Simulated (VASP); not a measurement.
# GaIr (Pm-3m) in VASP: a series of runs

Runs on GaIr. Level: r2SCAN. Tasks: single point.

All numbers are computed with VASP 6.6.1; they aren't measurements. Logs are shortened: lines on timing, memory, paths and dates and some standing lists are left out, and cuts for length are marked.

### 1 The cell of the first run

The structure is cubic, space group Pm-3m (No. 221). The conventional cell has a = 3.124 Å, b = 3.124 Å, c = 3.124 Å, α = 90.00°, β = 90.00°, γ = 90.00°. Ga (site symmetry m-3m) has 8 Ir at 2.71 Å and 6 Ga at 3.12 Å within 3.6 Å. Ir (site symmetry m-3m) has 8 Ga at 2.71 Å and 6 Ir at 3.12 Å within 3.6 Å.

### 2 Single point, r2SCAN (strain +0.040 along x and y, +0.040 along z)

Contents of POSCAR:

```
GaIr
1.0
    3.1241600000      0.0000000000      0.0000000000
    0.0000000000      3.1241600000      0.0000000000
    0.0000000000      0.0000000000      3.1241600000
Ga Ir
1 1
Direct
    0.0000000000      0.0000000000      0.0000000000
    0.5000000000      0.5000000000      0.5000000000
```

Contents of INCAR.step1:

```
SYSTEM = GaIr
ALGO = Normal ; EDIFF = 1E-4
ENCUT = 520 ; GGA = PE
ISMEAR = 0 ; LASPH = .True.
LCHARG = .False. ; LREAL = .False.
LWAVE = .True. ; NBANDS = 18
NELM = 100 ; PREC = Accurate
SIGMA = 0.15
```

Contents of INCAR.step2:

```
SYSTEM = GaIr
ALGO = Normal ; EDIFF = 1E-6
ENCUT = 520 ; ISIF = 2
ISMEAR = 0 ; ISTART = 1
LASPH = .True. ; LCHARG = .False.
LMIXTAU = .True. ; LREAL = .False.
LWAVE = .False. ; METAGGA = R2SCAN
NBANDS = 18 ; NELM = 100
PREC = Accurate ; SIGMA = 0.15
```

Contents of KPOINTS:

```
k-points
0
Gamma
  16 16 16
  0 0 0
```

Potentials or basis: VASP PAW PBE potentials, release 64 (Ga_d, Ir).

Run with:

```sh
$ cat potpaw_PBE.64/Ga_d/POTCAR potpaw_PBE.64/Ir/POTCAR > POTCAR
$ cp INCAR.step1 INCAR
$ mpirun -np 1 vasp_std > vasp.out
$ cp INCAR.step2 INCAR
$ mpirun -np 1 vasp_std > vasp.out
```

OUTCAR:

```text
SYSTEM = GaIr
   EDIFF = 1E-6
   ENCUT = 520
   ISIF = 2
   ISMEAR = 0
   ISTART = 1
   LASPH = .True.
   LREAL = .False.
   METAGGA = R2SCAN
   NELM = 100
   PREC = Accurate

 ion  position               nearest neighbor table
   1  0.000  0.000  0.000-   2 2.71   2 2.71   2 2.71   2 2.71   2 2.71   2 2.71   2 2.71   2 2.71

   2  0.500  0.500  0.500-   1 2.71   1 2.71   1 2.71   1 2.71   1 2.71   1 2.71   1 2.71   1 2.71

  LATTYP: Found a simple cubic cell.
 ALAT       =     3.1241600000

  Lattice vectors:

 A1 = (   3.1241600000,   0.0000000000,   0.0000000000)
 A2 = (   0.0000000000,   3.1241600000,   0.0000000000)
 A3 = (   0.0000000000,   0.0000000000,   3.1241600000)

Analysis of symmetry for initial positions (statically):
=====================================================================
 Subroutine PRICEL returns:
 Original cell was already a primitive cell.

 Routine SETGRP: Setting up the symmetry group for a
 simple cubic supercell.

 Subroutine GETGRP returns: Found 48 space group operations
 (whereof 48 operations were pure point group operations)
 out of a pool of 48 trial point group operations.

The static configuration has the point symmetry O_h .

Analysis of symmetry for dynamics (positions and initial velocities):
=====================================================================
 Subroutine PRICEL returns:
 Original cell was already a primitive cell.

 Routine SETGRP: Setting up the symmetry group for a
 simple cubic supercell.

 Subroutine GETGRP returns: Found 48 space group operations
 (whereof 48 operations were pure point group operations)
 out of a pool of 48 trial point group operations.

The dynamic configuration has the point symmetry O_h .

 Subroutine INISYM returns: Found 48 space group operations
 (whereof 48 operations are pure point group operations),
 and found     1 'primitive' translations

----------------------------------------------------------------------------------------

                                     Primitive cell

  volume of cell :      30.4930

  direct lattice vectors                    reciprocal lattice vectors
     3.124160000  0.000000000  0.000000000     0.320086039  0.000000000  0.000000000
     0.000000000  3.124160000  0.000000000     0.000000000  0.320086039  0.000000000
     0.000000000  0.000000000  3.124160000     0.000000000  0.000000000  0.320086039

  length of vectors
     3.124160000  3.124160000  3.124160000     0.320086039  0.320086039  0.320086039

  position of ions in fractional coordinates (direct lattice)
     0.000000000  0.000000000  0.000000000
     0.500000000  0.500000000  0.500000000

  ion indices of the primitive-cell ions
   primitive index   ion index
                 1           1
                 2           2

----------------------------------------------------------------------------------------

 KPOINTS: k-points

Automatic generation of k-mesh.
 Grid dimensions read from file:
 generate k-points for:   16   16   16

 Generating k-lattice:

  Cartesian coordinates                     Fractional coordinates (reciprocal lattice)
     0.020005377  0.000000000  0.000000000     0.062500000  0.000000000  0.000000000
     0.000000000  0.020005377  0.000000000     0.000000000  0.062500000  0.000000000
     0.000000000  0.000000000  0.020005377     0.000000000  0.000000000  0.062500000

  Length of vectors
     0.020005377  0.020005377  0.020005377

  Shift w.r.t. Gamma in fractional coordinates (k-lattice)
     0.000000000  0.000000000  0.000000000

 Subroutine IBZKPT returns following result:
 ===========================================

 Found    165 irreducible k-points:

 Following reciprocal coordinates:
            Coordinates               Weight
  0.000000  0.000000  0.000000      1.000000
  0.062500  0.000000  0.000000      6.000000
  0.125000  0.000000  0.000000      6.000000
  0.187500  0.000000  0.000000      6.000000
  0.250000  0.000000  0.000000      6.000000
  0.312500  0.000000  0.000000      6.000000
[... 16 lines left out ...]
  0.437500  0.125000  0.000000     24.000000
  0.500000  0.125000  0.000000     12.000000
 [... further k-points ...]
   k-points           NKPTS =    165   k-points in BZ     NKDIM =    165   number of bands    NBANDS=     18
   number of dos      NEDOS =    301   number of ions     NIONS =      2
   total plane-waves  NPLWV =  13824
   dimension x,y,z NGX =    24 NGY =   24 NGZ =   24
   dimension x,y,z NGXF=    48 NGYF=   48 NGZF=   48
   ions per type =               1   1
   NGX,Y,Z   is equivalent  to a cutoff of  12.77, 12.77, 12.77 a.u.
   NGXF,Y,Z  is equivalent  to a cutoff of  25.54, 25.54, 25.54 a.u.
 SYSTEM =  GaIr
   PREC   = accura    normal or accurate (medium, high low for compatibility)
   ISTART =      1    job   : 0-new  1-cont  2-samecut
   ICHARG =      0    charge: 1-file 2-atom 10-const
   ISPIN  =      1    spin polarized calculation?
   LNONCOLLINEAR =      F non collinear calculations
   LSORBIT =      F    spin-orbit coupling
   LASPH  =      T    aspherical Exc in radial PAW
   ENCUT  =  520.0 eV  38.22 Ry    6.18 a.u.   5.81  5.81  5.81*2*pi/ulx,y,z
   NELM   =    100;   NELMIN=  2; NELMDL=  0     # of ELM steps
   EDIFF  = 0.1E-05   stopping-criterion for ELM
   LREAL  =      F    real-space projection
   EDIFFG = 0.1E-04   stopping-criterion for IOM
   NSW    =      0    number of steps for IOM
   IBRION =     -1    ionic relax: 0-MD 1-quasi-New 2-CG
   NFREE  =      0    steps in history (QN), initial steepest desc. (CG)
   ISIF   =      2    stress and relaxation
   ISYM   =      2    0-nonsym 1-usesym 2-fastsym
   POTIM  = 0.5000    time-step for ionic-motion
   TEBEG  =    0.0;   TEEND  =   0.0 temperature during run
   PSTRESS=    0.0 pullay stress
   NELECT =      22.0000    total number of electrons
   NUPDOWN=      -1.0000    fix difference up-down
   EMIN   =  10.00;   EMAX   =-10.00  energy-range for DOS
   EFERMI =   0.00;   METHOD = LEGACY
   ISMEAR =     0;   SIGMA  =   0.15  broadening in eV -4-tet -1-fermi 0-gaus
   EFERMI_NEDOS =   21; number of points for ismear=-14 and -15
   IALGO  =     38    algorithm
   IMIX   =      4    mixing-type and parameters
     AMIX     =   0.40;   BMIX     =  1.00
     AMIX_MAG =   1.60;   BMIX_MAG =  1.00
  volume/ion in A,a.u.               =      15.25       102.89
  Fermi-wavevector in a.u.,A,eV,Ry     =   1.468303  2.774691 29.333001  2.155915
  Thomas-Fermi vector in A             =   2.583817
   LORBIT       =      0    0 simple, 1 ext, 2 COOP (PROOUT), +10 PAW based schemes
   METAGGA = R2SCAN    functional components
   LHFCALC =     F    Hartree Fock is set to
   AEXX    =    0.0000 exact exchange contribution
   IVDW    =     0    specifies the selected vdW correction
   LEPSILON=     F    determine dielectric tensor
   LRPA    =     F    only Hartree local field effects (RPA)
 non-spin polarized calculation
 Gauss-broadening in eV      SIGMA  =   0.15
  energy-cutoff  :      520.00
  volume of cell :       30.49
 maximum number of plane-waves:       840
 NGX is ok and might be reduce to    24
   NGX = 11   NGY = 11   NGZ = 11

 number of electron      21.9999986 magnetization

 Free energy of the ion-electron system (eV)
  ---------------------------------------------------
  ext. energy  EPLUGINS =         0.00000000
  ---------------------------------------------------
  free energy    TOTEN  =       -64.54741761 eV

  energy without entropy =      -64.53968665  energy(sigma->0) =      -64.54355213

 E-fermi :   8.3536     XC(G=0): -14.1738

 val. band max:        8.3382941959   @ k =   0.5000   0.4375   0.1250
 cond. band min:       8.3646218856   @ k =   0.4375   0.4375   0.0625
 fundamental gap:      0.0263276898
 Fermi energy:         8.3535721117

 k-point     1 :       0.0000    0.0000    0.0000
  band No.  band energies     occupation
      1      -7.5798      2.00000
      2      -7.5798      2.00000
      3      -7.3946      2.00000
      4      -7.3946      2.00000
      5      -7.3946      2.00000
      6      -4.0350      2.00000
[... 10 lines left out ...]
     17      20.6627      0.00000
     18      27.0206      0.00000

 k-point     2 :       0.0625    0.0000    0.0000
  band No.  band energies     occupation
      1      -7.5781      2.00000
      2      -7.5729      2.00000
      3      -7.3963      2.00000
      4      -7.3963      2.00000
      5      -7.3938      2.00000
      6      -3.9601      2.00000
[... 10 lines left out ...]
     17      20.9394      0.00000
     18      27.0334      0.00000

 k-point     3 :       0.1250    0.0000    0.0000
  band No.  band energies     occupation
      1      -7.5735      2.00000
      2      -7.5533      2.00000
      3      -7.4009      2.00000
      4      -7.4009      2.00000
      5      -7.3915      2.00000
      6      -3.7370      2.00000
[... 10 lines left out ...]
     17      21.8524      0.00000
     18      26.8810      0.00000

 k-point     4 :       0.1875    0.0000    0.0000
  band No.  band energies     occupation
      1      -7.5664      2.00000
      2      -7.5242      2.00000
      3      -7.4078      2.00000
      4      -7.4078      2.00000
      5      -7.3880      2.00000
      6      -3.3696      2.00000
[... 10 lines left out ...]
     17      23.3783      0.00000
     18      26.1129      0.00000

 k-point     5 :       0.2500    0.0000    0.0000
  band No.  band energies     occupation
      1      -7.5582      2.00000
      2      -7.4903      2.00000
      3      -7.4158      2.00000
      4      -7.4158      2.00000
      5      -7.3839      2.00000
      6      -2.8649      2.00000
[... 10 lines left out ...]
     17      24.8340      0.00000
     18      24.8483      0.00000

 k-point     6 :       0.3125    0.0000    0.0000
  band No.  band energies     occupation
      1      -7.5499      2.00000
      2      -7.4567      2.00000
      3      -7.4239      2.00000
      4      -7.4239      2.00000
      5      -7.3798      2.00000
      6      -2.2322      2.00000
[... 10 lines left out ...]
     17      23.4130      0.00000
     18      23.4132      0.00000

 k-point     7 :       0.3750    0.0000    0.0000
  band No.  band energies     occupation
      1      -7.5429      2.00000
      2      -7.4307      2.00000
      3      -7.4307      2.00000
      4      -7.4284      2.00000
      5      -7.3763      2.00000
      6      -1.4841      2.00000
[... 10 lines left out ...]
     17      21.9927      0.00000
     18      21.9927      0.00000

 k-point     8 :       0.4375    0.0000    0.0000
  band No.  band energies     occupation
      1      -7.5382      2.00000
      2      -7.4352      2.00000
      3      -7.4352      2.00000
      4      -7.4097      2.00000
      5      -7.3739      2.00000
      6      -0.6372      2.00000
[... 10 lines left out ...]
     17      20.6316      0.00000
     18      20.6316      0.00000
[... 229 lines left out ...]
     17      23.1235      0.00000
     18      24.0813      0.00000

 k-point    20 :       0.2500    0.1250    0.0000
  band No.  band energies     occupation
      1      -7.5416      2.00000
      2      -7.4772      2.00000
      3      -7.4322      2.00000
      4      -7.4203      2.00000
      5      -7.3909      2.00000
      6      -2.5847      2.00000
[... 10 lines left out ...]
     17      22.5683      0.00000
     18      24.8146      0.00000

 k-point    21 :       0.3125    0.1250    0.0000
  band No.  band energies     occupation
      1      -7.5341      2.00000
      2      -7.4441      2.00000
      3      -7.4436      2.00000
      4      -7.4285      2.00000
      5      -7.3898      2.00000
      6      -1.9672      2.00000
[... 10 lines left out ...]
     17      21.3099      0.00000
     18      23.4183      0.00000

 k-point    22 :       0.3750    0.1250    0.0000
  band No.  band energies     occupation
      1      -7.5279      2.00000
      2      -7.4531      2.00000
      3      -7.4356      2.00000
      4      -7.4161      2.00000
      5      -7.3888      2.00000
      6      -1.2421      2.00000
[... 10 lines left out ...]
     17      21.4260      0.00000
     18      22.0991      0.00000

 k-point    23 :       0.4375    0.1250    0.0000
  band No.  band energies     occupation
      1      -7.5237      2.00000
      2      -7.4594      2.00000
      3      -7.4403      2.00000
      4      -7.3975      2.00000
      5      -7.3882      2.00000
      6      -0.4312      2.00000
[... 10 lines left out ...]
     17      20.9197      0.00000
     18      21.7385      0.00000

 k-point    24 :       0.5000    0.1250    0.0000
  band No.  band energies     occupation
      1      -7.5222      2.00000
      2      -7.4616      2.00000
      3      -7.4420      2.00000
      4      -7.3910      2.00000
      5      -7.3879      2.00000
      6       0.3066      2.00000
[... 10 lines left out ...]
     17      20.2636      0.00000
     18      21.9251      0.00000

 [... further k-points ...]

------------------------ aborting loop because EDIFF is reached ----------------------------------------

  FORCE on cell =-STRESS in cart. coord.  units (eV):
  Direction    XX          YY          ZZ          XY          YZ          ZX
  --------------------------------------------------------------------------------------
  -------------------------------------------------------------------------------------
  Total       -3.3988990     -3.3988990     -3.3988990      0.0000000     -0.0000000     -0.0000000
  in kB     -178.5866684   -178.5866684   -178.5866684      0.0000000     -0.0000000     -0.0000000
  external PRESSURE =    -178.5866684 kB  Pullay stress =       0.0000000 kB

 VOLUME and BASIS-vectors are now :
 -----------------------------------------------------------------------------
  energy-cutoff  :      520.00
  volume of cell :       30.49
      direct lattice vectors                 reciprocal lattice vectors
     3.124160000  0.000000000  0.000000000     0.320086039  0.000000000  0.000000000
     0.000000000  3.124160000  0.000000000     0.000000000  0.320086039  0.000000000
     0.000000000  0.000000000  3.124160000     0.000000000  0.000000000  0.320086039

 POSITION                                       TOTAL-FORCE (eV/Angst)
 -----------------------------------------------------------------------------------
      0.00000      0.00000      0.00000         0.000000      0.000000      0.000000
      1.56208      1.56208      1.56208         0.000000      0.000000      0.000000
 -----------------------------------------------------------------------------------
    total drift:                                0.000000      0.000000     -0.000000

  FREE ENERGIE OF THE ION-ELECTRON SYSTEM (eV)
  ---------------------------------------------------
  free  energy   TOTEN  =       -64.5474176129 eV

  energy  without entropy=      -64.5396866475  energy(sigma->0) =      -64.54355213
```

Wall time 5 min (1 thread of AMD EPYC 9755, shared host); peak memory 0.18 GiB.

What came out:

| Quantity | Value |
| --- | --- |
| Free energy | -64.5474 eV |
| Pressure | -17.9 GPa |
| Band gap on the k mesh | zero (bands 11 and 12 overlap by 0.76 eV) |

Caveat: the cell differs from its parent crystal (strain +0.040 along x and y, +0.040 along z); the cell stands under tension; the PAW data sets were made with another functional, which shifts forces and pressure a little; spin-orbit coupling is left out, which moves the levels of the heavy elements.

### 3 Single point, r2SCAN (strain +0.080 along x and y, +0.080 along z)

Contents of POSCAR:

```
GaIr
1.0
    3.2443200000      0.0000000000      0.0000000000
    0.0000000000      3.2443200000      0.0000000000
    0.0000000000      0.0000000000      3.2443200000
Ga Ir
1 1
Direct
    0.0000000000      0.0000000000      0.0000000000
    0.5000000000      0.5000000000      0.5000000000
```

Contents of INCAR.step1:

```
PREC     = Accurate       # precision mode
ENCUT    = 520            # plane-wave cutoff, eV
ISMEAR   = 0              # smearing method
SIGMA    = 0.15           # smearing width, eV
LREAL    = False          # projectors in reciprocal space
LASPH    = True           # aspherical terms in the spheres
NELM     = 80             # most SCF steps
NBANDS   = 18             # bands
GGA      = PE             # functional
ALGO     = Normal         # electronic algorithm
EDIFF    = 1E-4           # SCF threshold, eV
LWAVE    = True           # write WAVECAR
LCHARG   = False          # write CHGCAR
```

Contents of INCAR.step2:

```
PREC     = Accurate       # precision mode
ENCUT    = 520            # plane-wave cutoff, eV
EDIFF    = 1E-6           # SCF threshold, eV
ISMEAR   = 0              # smearing method
SIGMA    = 0.15           # smearing width, eV
LREAL    = False          # projectors in reciprocal space
LASPH    = True           # aspherical terms in the spheres
NELM     = 80             # most SCF steps
ALGO     = Normal         # electronic algorithm
ISIF     = 2              # what is computed and relaxed
LWAVE    = False          # write WAVECAR
LCHARG   = False          # write CHGCAR
METAGGA  = R2SCAN         # meta-GGA
LMIXTAU  = True         
NBANDS   = 18             # bands
ISTART   = 1
```

Contents of KPOINTS:

```
regular mesh
0
Gamma
  16 16 16
```

Potentials or basis: VASP PAW PBE potentials, release 64 (Ga_d, Ir).

Run with:

```sh
$ cat potpaw_PBE.64/Ga_d/POTCAR potpaw_PBE.64/Ir/POTCAR > POTCAR
$ cp INCAR.step1 INCAR
$ mpirun -np 1 vasp_std > vasp.out
$ cp INCAR.step2 INCAR
$ mpirun -np 1 vasp_std > vasp.out
```

Run time: 4.3 min. Hardware: 1 thread of AMD EPYC 9755, shared host; peak memory 0.2 GiB.

It converged, with:

```yaml
Free_energy: -63.9807 eV
Pressure: -29.9 GPa
Band_gap_on_the_k_mesh: zero (bands 11 and 12 overlap by 0.64 eV)
```

Levels at points of the mesh, in eV from the Fermi level:
```tsv
k point	band 8	band 9	band 10	band 11	band 12	band 13	band 14	band 15
(0.00, 0.00, 0.00)	-3.87	-1.22	-1.22	-1.22	3.89	3.89	3.89	7.24
(0.50, 0.00, 0.00)	-3.54	-2.79	-2.79	-1.15	0.19	9.19	9.54	9.54
(0.50, 0.50, 0.00)	-2.54	-2.54	-2.09	-2.09	-0.14	2.16	2.32	7.95
(0.50, 0.50, 0.50)	-5.17	-1.82	-0.07	-0.07	3.46	3.46	3.46	5.07
```

Caveat: the cell differs from its parent crystal (strain +0.080 along x and y, +0.080 along z); the cell stands under tension; the PAW data sets were made with another functional, which shifts forces and pressure a little; spin-orbit coupling is left out, which moves the levels of the heavy elements.

The gap in the log of VASP goes by the Fermi energy; the results here count the filled bands.